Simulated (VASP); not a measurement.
# Cu2O (Cuprite): gap against volume and shear, part 3 of 4

How do the gap and the pressure of Cu2O (Cuprite) answer to a change of volume or shape? All runs use PBEsol. Left out of this account: 1 further run (fields: a reference on another mesh). The start is a cell from a database of measured crystal structures.

VASP 6.6.1; PBEsol; plane waves and PAW (Cu, O).

So far, least gap on mesh and path (eV): step 2 (bands, cell as listed) 0.490; step 3 (cell volume +4.0 %) 0.405; step 4 (cell volume +8.0 %) 0.330.

### Step 5. Bands, sheared, principal strains -2.9, +0.8, +2.2 %

The cell is sheared at fixed volume, which lowers its symmetry.

INCAR reads:

```
SYSTEM = Cu2O
PREC = Accurate
ENCUT = 520
EDIFF = 1E-06
NELM = 100
ISMEAR = -1
SIGMA = 0.05
LREAL = .FALSE.
ALGO = Normal
GGA = PS
NBANDS = 44
LASPH = .TRUE.
LORBIT = 11
LWAVE = .FALSE.
LCHARG = .FALSE.
KPAR = 4
```

POSCAR reads:

```
Cu2O
1.0
    4.2966290000     -0.0085240000     -0.0354830000
   -0.0085240000      4.3186590000     -0.0837390000
   -0.0354830000     -0.0837390000      4.1932390000
Cu O
4 2
Direct
    0.2500000000      0.2500000000      0.2500000000
    0.2500000000      0.7500000000      0.7500000000
    0.7500000000      0.7500000000      0.2500000000
    0.7500000000      0.2500000000      0.7500000000
    0.0000000000      0.0000000000      0.0000000000
    0.5000000000      0.5000000000      0.5000000000
```

KPOINTS reads:

```
Automatic mesh
0
Gamma
6 6 6
0 0 0
```

KPOINTS_OPT reads:

```
Line mode
16
Line-mode
Reciprocal
  0.00000000  -0.50000000   0.00000000 X
  0.00000000   0.00000000   0.00000000 GAMMA

  0.00000000   0.00000000   0.00000000 GAMMA
  0.50000000   0.00000000   0.00000000 Y

  0.50000000  -0.50000000   0.00000000 L
  0.00000000   0.00000000   0.00000000 GAMMA

  0.00000000   0.00000000   0.00000000 GAMMA
 -0.50000000   0.00000000   0.50000000 Z

 -0.50000000  -0.50000000   0.50000000 N
  0.00000000   0.00000000   0.00000000 GAMMA

  0.00000000   0.00000000   0.00000000 GAMMA
  0.00000000   0.00000000   0.50000000 M

  0.00000000  -0.50000000   0.50000000 R
  0.00000000   0.00000000   0.00000000 GAMMA
```

PAW data sets: Cu and O (PBE family, release 64).

The run is started by

```bash
$ mpirun -np 4 vasp_std
```

The log of the run:

```text
[... set-up lines as in an earlier step ...]
 entering main loop
       N       E                     dE             d eps       ncg     rms          rms(c)
DAV:   1     0.556105524592E+03    0.55611E+03   -0.23646E+04  9952   0.200E+03
DAV:   2     0.643433392822E+02   -0.49176E+03   -0.45240E+03  9856   0.411E+02
DAV:   3    -0.303404730324E+02   -0.94684E+02   -0.87981E+02 10516   0.190E+02
DAV:   4    -0.361091935525E+02   -0.57687E+01   -0.56817E+01 13400   0.564E+01
DAV:   5    -0.361886296078E+02   -0.79436E-01   -0.79379E-01 12792   0.703E+00    0.193E+01
DAV:   6    -0.339270201049E+02    0.22616E+01   -0.43767E+01 12708   0.123E+02    0.136E+01
DAV:   7    -0.299156815041E+02    0.40113E+01   -0.12747E+01 13212   0.817E+01    0.289E+00
DAV:   8    -0.299503400563E+02   -0.34659E-01   -0.11821E+00 14848   0.128E+01    0.164E+00
DAV:   9    -0.299405432817E+02    0.97968E-02   -0.22127E-01 13052   0.161E+01    0.140E+00
DAV:  10    -0.299156909717E+02    0.24852E-01   -0.77776E-02 13768   0.966E+00    0.326E-01
DAV:  11    -0.299149643633E+02    0.72661E-03   -0.14388E-02 15136   0.146E+00    0.146E-01
DAV:  12    -0.299149392417E+02    0.25122E-04   -0.16221E-03 13924   0.785E-01    0.864E-02
DAV:  13    -0.299149115651E+02    0.27677E-04   -0.49182E-04 15588   0.524E-01    0.509E-02
DAV:  14    -0.299148929736E+02    0.18592E-04   -0.49758E-04 13416   0.312E-01    0.339E-02
DAV:  15    -0.299148788464E+02    0.14127E-04   -0.50820E-05 13168   0.117E-01    0.174E-02
DAV:  16    -0.299148751597E+02    0.36867E-05   -0.11834E-05 11632   0.673E-02    0.869E-03
DAV:  17    -0.299148741714E+02    0.98824E-06   -0.38062E-06  8640   0.299E-02
   1 F= -.29914874E+02 E0= -.29914809E+02  d E =-.131282E-03
 Start KPOINTS_OPT (optional k-point list driver)
k-point batch [1-112\112]
       N       E                     dE             ncg
DAV:   1     0.661564868566E+05   -0.26126E+05    10008
DAV:   2     0.131674260455E+05   -0.52989E+05     9880
DAV:   3     0.311153975995E+04   -0.10056E+05    10596
DAV:   4     0.248404642726E+04   -0.62749E+03    13112
DAV:   5     0.247564344880E+04   -0.84030E+01    12112
DAV:   6     0.247545941957E+04   -0.18403E+00    12752
DAV:   7     0.247545333816E+04   -0.60814E-02    12344
DAV:   8     0.247545303162E+04   -0.30654E-03    11304
DAV:   9     0.247545301595E+04   -0.15670E-04     8636
DAV:  10     0.247545301393E+04   -0.20223E-05     6744
DAV:  11     0.247545301321E+04   -0.71923E-06     6304
```

It took 1.9 min on 4 MPI ranks of Intel Xeon Platinum 8259CL at 2.50GHz (Skylake/Cascade Lake), shared host; peak memory 2.1 GiB.

OUTCAR, selected parts (step 5):

```text
   k-points           NKPTS =    112   k-points in BZ     NKDIM =    112   number of bands    NBANDS=     44

   ENCUT  =  520.0 eV  38.22 Ry    6.18 a.u.   7.99  8.03  7.80*2*pi/ulx,y,z

   NELECT =      56.0000    total number of electrons

 E-fermi :   4.8380

 k-point     1 :       0.0000    0.0000    0.0000
  band No.  band energies     occupation
    ...
     24       2.9765      2.00000
     25       3.0291      2.00000
     26       4.5007      1.99766
     27       4.5206      1.99651
     28       4.5922      1.98545
     29       5.0293      0.04273
     30       5.6245      0.00000
     31       5.8738      0.00000
     32      12.1632      0.00000
     33      12.2959      0.00000
    ...

  Total       -1.5564816     -1.6286941     -1.3558066      0.2380142      1.2948740      0.5691150
  in kB      -32.0648156    -33.5524530    -27.9307438      4.9032899     26.6754812     11.7242416
  external PRESSURE =     -31.1826708 kB  Pullay stress =       0.0000000 kB

 POSITION                                       TOTAL-FORCE (eV/Angst)
 -----------------------------------------------------------------------------------
      1.06316      1.05660      1.01850         0.000000     -0.000000      0.000000
      1.04115      3.17406      3.07325         0.000000     -0.000000      0.000000
      3.20721      3.21167      0.95889         0.000000     -0.000000      0.000000
      3.19373      1.01047      3.09738         0.000000     -0.000000      0.000000
      0.00000      0.00000      0.00000        -0.599126     -0.265174     -0.102632
      2.12631      2.11320      2.03701         0.599126      0.265174      0.102632
 -----------------------------------------------------------------------------------
    total drift:                               -0.000000      0.000000      0.000000

  FREE ENERGIE OF THE ION-ELECTRON SYSTEM (eV)
  ---------------------------------------------------
  free  energy   TOTEN  =       -29.9148741714 eV

  energy  without entropy=      -29.9147428893  energy(sigma->0) =      -29.91480853

[... 1 part as in an earlier step ...]

[... 14 further parts left out ...]
```

The path and its labels are those of the sheared lattice, so a letter need not mean the same point as in the unstrained cell.

Numbers from this step:

```yaml
scf_cycles: 17
irreducible_k_points: 112
symmetry_operations: 2
free_energy_toten: -29.91 eV
energy_at_zero_smearing: -29.91 eV
fermi_energy: 4.838 eV
pressure: -3.118 GPa
least_gap_on_mesh_and_path: 0.4370 eV
least_direct_gap_on_mesh_and_path: 0.4371 eV
```

Electronic bands along the path, in eV, zero at the valence-band top; v1 is the highest filled band, c1 the lowest empty one:

| point | v4 | v3 | v2 | v1 | c1 | c2 | c3 | c4 |
| --- | --- | --- | --- | --- | --- | --- | --- | --- |
| X | -1.25 | -1.22 | -0.44 | -0.44 | 2.10 | 2.21 | 4.09 | 4.20 |
| 0.53 of the way | -1.60 | -1.35 | -0.20 | -0.15 | 0.90 | 2.01 | 2.40 | 6.98 |
| Γ | -1.56 | -0.09 | -0.07 | 0.00 | 0.44 | 1.03 | 1.28 | 7.57 |
| 0.53 of the way | -1.55 | -1.51 | -0.24 | -0.18 | 1.02 | 2.20 | 2.56 | 6.66 |
| Y | -1.27 | -1.20 | -0.44 | -0.44 | 2.03 | 2.29 | 4.02 | 4.27 |
| jump to L | -1.25 | -1.24 | -0.73 | -0.73 | 1.81 | 1.82 | 3.72 | 3.75 |
| 0.47 of the way | -1.50 | -1.36 | -0.65 | -0.35 | 1.45 | 2.50 | 3.14 | 4.97 |
| Γ | -1.56 | -0.09 | -0.07 | 0.00 | 0.44 | 1.03 | 1.28 | 7.57 |
| 0.47 of the way | -1.56 | -1.21 | -0.56 | -0.32 | 1.26 | 2.35 | 3.03 | 5.49 |
| Z | -1.27 | -1.23 | -0.72 | -0.68 | 1.78 | 1.81 | 3.73 | 3.83 |
| jump to N | -1.06 | -0.66 | -0.61 | -0.57 | 2.25 | 2.31 | 2.53 | 4.53 |
| 0.53 of the way | -1.56 | -0.87 | -0.85 | -0.44 | 1.62 | 2.90 | 3.09 | 4.55 |
| Γ | -1.56 | -0.09 | -0.07 | 0.00 | 0.44 | 1.03 | 1.28 | 7.57 |
| 0.53 of the way | -1.56 | -1.44 | -0.25 | -0.24 | 1.04 | 2.11 | 2.64 | 6.71 |
| M | -1.24 | -1.23 | -0.48 | -0.48 | 2.17 | 2.20 | 4.12 | 4.14 |
| jump to R | -1.29 | -1.21 | -0.74 | -0.67 | 1.76 | 1.86 | 3.64 | 3.89 |
| 0.47 of the way | -1.49 | -1.27 | -0.57 | -0.38 | 1.44 | 2.36 | 3.24 | 4.91 |
| Γ | -1.56 | -0.09 | -0.07 | 0.00 | 0.44 | 1.03 | 1.28 | 7.57 |

Of the projections kept (Cu, O), the largest for each band there; the rest of the weight can lie on other orbitals:

```
point       v4       v3       v2       v1       c1       c2       c3       c4
    X  Cu 0.84  Cu 0.83  Cu 0.87  Cu 0.87  Cu 0.64  Cu 0.64  Cu 1.00  Cu 1.00
    Γ  Cu 1.00  Cu 0.87  Cu 0.86  Cu 0.85  Cu 0.87  Cu 1.00  Cu 1.00  Cu 0.63
    Y  Cu 0.85  Cu 0.83  Cu 0.87  Cu 0.87  Cu 0.64  Cu 0.64  Cu 1.00  Cu 1.00
    L  Cu 0.84  Cu 0.84  Cu 0.87  Cu 0.87  Cu 0.88  Cu 0.88  Cu 0.51  Cu 0.51
    Γ  Cu 1.00  Cu 0.87  Cu 0.86  Cu 0.85  Cu 0.87  Cu 1.00  Cu 1.00  Cu 0.63
    Z  Cu 0.85  Cu 0.84  Cu 0.87  Cu 0.88  Cu 0.89  Cu 0.88  Cu 0.50  Cu 0.51
```

Force by atom:

| atom | x (eV/Å) | y (eV/Å) | z (eV/Å) | size |
| --- | --- | --- | --- | --- |
| Cu1 | 0.000 | 0.000 | 0.000 | 0.000 |
| Cu2 | 0.000 | 0.000 | 0.000 | 0.000 |
| Cu3 | 0.000 | 0.000 | 0.000 | 0.000 |
| Cu4 | 0.000 | 0.000 | 0.000 | 0.000 |
| O5 | -0.599 | -0.265 | -0.103 | 0.663 |
| O6 | 0.599 | 0.265 | 0.103 | 0.663 |

The gap is 0.44 eV, direct at Γ. That is -0.05 eV from the cell as listed. The pressure is -3.12 GPa, and the symmetry operations fall from 48 to 2.

### Step 6. Bands, volume times 0.96

The cell is compressed evenly, with fractional positions held.

INCAR is that of step 5.

POSCAR, as its differences from that of step 5:

```diff
@@ -2,5 +2,5 @@
 1.0
-    4.2966290000     -0.0085240000     -0.0354830000
-   -0.0085240000      4.3186590000     -0.0837390000
-   -0.0354830000     -0.0837390000      4.1932390000
+    4.2108104957      0.0000000000      0.0000000000
+    0.0000000000      4.2108104957      0.0000000000
+    0.0000000000      0.0000000000      4.2108104957
 Cu O
```

KPOINTS is that of step 5.

KPOINTS_OPT reads:

```
Line mode
16
Line-mode
Reciprocal
  0.00000000   0.00000000   0.00000000 GAMMA
  0.00000000   0.50000000   0.00000000 X

  0.00000000   0.50000000   0.00000000 X
  0.50000000   0.50000000   0.00000000 M

  0.50000000   0.50000000   0.00000000 M
  0.00000000   0.00000000   0.00000000 GAMMA

  0.00000000   0.00000000   0.00000000 GAMMA
  0.50000000   0.50000000   0.50000000 R

  0.50000000   0.50000000   0.50000000 R
  0.00000000   0.50000000   0.00000000 X

  0.50000000   0.50000000   0.00000000 M
  0.50000000   0.50000000   0.50000000 R
```

The run is started by

```bash
$ mpirun -np 4 vasp_std
```

The log of the run:

```text
[... set-up lines as in an earlier step ...]
 entering main loop
       N       E                     dE             d eps       ncg     rms          rms(c)
DAV:   1     0.560660457296E+03    0.56066E+03   -0.23634E+04  1776   0.203E+03
DAV:   2     0.651631548012E+02   -0.49550E+03   -0.45492E+03  1768   0.418E+02
DAV:   3    -0.306561726287E+02   -0.95819E+02   -0.89358E+02  1872   0.192E+02
DAV:   4    -0.362646145573E+02   -0.56084E+01   -0.55263E+01  2484   0.566E+01
DAV:   5    -0.363322285593E+02   -0.67614E-01   -0.67578E-01  2272   0.666E+00    0.195E+01
DAV:   6    -0.338196427809E+02    0.25126E+01   -0.43138E+01  2248   0.123E+02    0.133E+01
DAV:   7    -0.299744969553E+02    0.38451E+01   -0.12701E+01  2368   0.786E+01    0.279E+00
DAV:   8    -0.299898541740E+02   -0.15357E-01   -0.86183E-01  2388   0.565E+00    0.158E+00
DAV:   9    -0.299611379649E+02    0.28716E-01   -0.47120E-02  2160   0.249E+00    0.477E-01
DAV:  10    -0.299576535540E+02    0.34844E-02   -0.15242E-02  2420   0.177E+00    0.151E-01
DAV:  11    -0.299574934271E+02    0.16013E-03   -0.15267E-03  2576   0.480E-01    0.583E-02
DAV:  12    -0.299574383827E+02    0.55044E-04   -0.21574E-04  2456   0.157E-01    0.129E-02
DAV:  13    -0.299574394736E+02   -0.10909E-05   -0.41684E-05  2448   0.773E-02    0.558E-03
DAV:  14    -0.299574392646E+02    0.20898E-06   -0.36221E-06  1536   0.277E-02
   1 F= -.29957439E+02 E0= -.29957413E+02  d E =-.518308E-04
 Start KPOINTS_OPT (optional k-point list driver)
k-point batch [1-20\96]
       N       E                     dE             ncg
DAV:   1     0.121235373334E+05   -0.28217E+04     1828
DAV:   2     0.267481053479E+04   -0.94487E+04     1760
DAV:   3     0.874078926122E+03   -0.18007E+04     1864
DAV:   4     0.764002989483E+03   -0.11008E+03     2296
DAV:   5     0.762479816249E+03   -0.15232E+01     2200
DAV:   6     0.762445785186E+03   -0.34031E-01     2232
DAV:   7     0.762444573719E+03   -0.12115E-02     2232
DAV:   8     0.762444512539E+03   -0.61180E-04     2012
DAV:   9     0.762444509309E+03   -0.32302E-05     1608
DAV:  10     0.762444508949E+03   -0.35942E-06     1244
[...]
k-point batch [81-96\96]
       N       E                     dE             ncg
DAV:   1     0.153480644692E+05   -0.21311E+05     1440
DAV:   2     0.776191658892E+04   -0.75861E+04     1408
DAV:   3     0.630811182802E+04   -0.14538E+04     1488
DAV:   4     0.622727632593E+04   -0.80836E+02     1796
DAV:   5     0.622603721732E+04   -0.12391E+01     1716
DAV:   6     0.622600937696E+04   -0.27840E-01     1748
DAV:   7     0.622600832602E+04   -0.10509E-02     1704
DAV:   8     0.622600827196E+04   -0.54058E-04     1552
DAV:   9     0.622600826899E+04   -0.29697E-05     1312
DAV:  10     0.622600826869E+04   -0.29733E-06      936
```

Run time: 38 s. Hardware: 4 MPI ranks; peak memory 0.93 GiB; 2.4 min of CPU time.

From OUTCAR (step 6):

```text
   ENCUT  =  520.0 eV  38.22 Ry    6.18 a.u.   7.83  7.83  7.83*2*pi/ulx,y,z

   NELECT =      56.0000    total number of electrons

 E-fermi :   5.3460

 k-point     1 :       0.0000    0.0000    0.0000
  band No.  band energies     occupation
    ...
     24       3.3558      2.00000
     25       3.3558      2.00000
     26       5.0059      1.99778
     27       5.0059      1.99778
     28       5.0059      1.99778
     29       5.5929      0.01423
     30       6.0656      0.00000
     31       6.0656      0.00000
     32      13.1204      0.00000
     33      13.1204      0.00000
    ...

  Total        0.9822708      0.9822708      0.9822708      0.0000000      0.0000000      0.0000000
  in kB       21.0787440     21.0787440     21.0787440      0.0000000      0.0000000      0.0000000
  external PRESSURE =      21.0787440 kB  Pullay stress =       0.0000000 kB

 POSITION                                       TOTAL-FORCE (eV/Angst)
 -----------------------------------------------------------------------------------
      1.05270      1.05270      1.05270        -0.000000     -0.000000      0.000000
      1.05270      3.15811      3.15811         0.000000     -0.000000      0.000000
      3.15811      3.15811      1.05270        -0.000000      0.000000     -0.000000
      3.15811      1.05270      3.15811         0.000000     -0.000000     -0.000000
      0.00000      0.00000      0.00000        -0.000000      0.000000     -0.000000
      2.10541      2.10541      2.10541        -0.000000      0.000000     -0.000000
 -----------------------------------------------------------------------------------
    total drift:                               -0.000000      0.000000      0.000000

  FREE ENERGIE OF THE ION-ELECTRON SYSTEM (eV)
  ---------------------------------------------------
  free  energy   TOTEN  =       -29.9574392646 eV

  energy  without entropy=      -29.9573874338  energy(sigma->0) =      -29.95741335

[... 5 parts as in an earlier step ...]

[... 11 further parts left out ...]
```

Numbers from this step:

| Quantity | Value |
| --- | --- |
| SCF cycles | 14 |
| irreducible k-points | 20 |
| symmetry operations | 48 |
| free energy (TOTEN) | -29.96 eV |
| Fermi energy | 5.346 eV |
| pressure | 2.108 GPa |
| least gap on mesh and path | 0.5866 eV |
| least direct gap on mesh and path | 0.5869 eV |

The electronic bands at the labelled points (eV, zero at the valence-band top; v1 is the highest filled band, c1 the lowest empty one):

```
          point     v4     v3     v2     v1    c1    c2    c3    c4
              Γ  -1.65   0.00   0.00   0.00  0.59  1.06  1.06  8.11
0.53 of the way  -1.61  -1.56  -0.18  -0.18  1.19  2.14  2.65  6.80
              X  -1.26  -1.26  -0.42  -0.42  2.32  2.32  4.17  4.17
0.47 of the way  -1.31  -1.31  -0.56  -0.56  2.29  2.29  3.91  3.91
              M  -1.27  -1.27  -0.70  -0.70  1.88  1.88  3.90  3.90
0.53 of the way  -1.60  -1.28  -0.59  -0.26  1.43  2.45  3.05  5.65
              Γ  -1.65   0.00   0.00   0.00  0.59  1.06  1.06  8.11
0.47 of the way  -1.61  -0.92  -0.92  -0.44  1.79  3.07  3.07  4.86
              R  -1.04  -0.60  -0.60  -0.60  2.35  2.35  2.35  4.98
0.47 of the way  -1.29  -1.12  -0.78  -0.61  2.33  2.92  3.02  4.50
              X  -1.26  -1.26  -0.42  -0.42  2.32  2.32  4.17  4.17
      jump to M  -1.27  -1.27  -0.70  -0.70  1.88  1.88  3.90  3.90
0.53 of the way  -0.97  -0.97  -0.93  -0.63  1.76  3.18  3.18  3.65
              R  -1.04  -0.60  -0.60  -0.60  2.35  2.35  2.35  4.98
```

Of the projections kept (Cu, O), the largest for each band there; the rest of the weight can lie on other orbitals:

| point | v4 | v3 | v2 | v1 | c1 | c2 | c3 | c4 |
| --- | --- | --- | --- | --- | --- | --- | --- | --- |
| Γ | Cu 1.00 | Cu 0.86 | Cu 0.86 | Cu 0.86 | Cu 0.86 | Cu 1.00 | Cu 1.00 | Cu 0.63 |
| X | Cu 0.83 | Cu 0.83 | Cu 0.87 | Cu 0.87 | Cu 0.64 | Cu 0.64 | Cu 1.00 | Cu 1.00 |
| M | Cu 0.84 | Cu 0.84 | Cu 0.87 | Cu 0.87 | Cu 0.89 | Cu 0.89 | Cu 0.52 | Cu 0.52 |
| Γ | Cu 1.00 | Cu 0.86 | Cu 0.86 | Cu 0.86 | Cu 0.86 | Cu 1.00 | Cu 1.00 | Cu 0.63 |
| R | Cu 0.97 | Cu 0.92 | Cu 0.92 | Cu 0.92 | Cu 0.55 | Cu 0.55 | Cu 0.55 | Cu 0.63 |
| X | Cu 0.83 | Cu 0.83 | Cu 0.87 | Cu 0.87 | Cu 0.64 | Cu 0.64 | Cu 1.00 | Cu 1.00 |

The gap is 0.59 eV, direct at Γ. That is +0.10 eV from the cell as listed. The pressure is 2.11 GPa.

(Part 3 of 4 ends here.)

[Lines on the potential files, build, host, timing and source positions are cut from VASP's logs without a mark.]

[Logs are printed without paths, hosts, clocks, repeated set-up lines and the standing remarks that a program may print on its own settings, such as how far it seeks lower states.]

[Hosts, paths, dates, database ids (printed as entryN), source tags and the programs' standing remarks are cut or masked in the printed files.]

[A measured line is paired with the nearest computed mode of its activity, which favours agreement.]

[In band tables of VASP the shares of atoms and orbitals are scaled to a sum of 1 inside the atoms' spheres.]
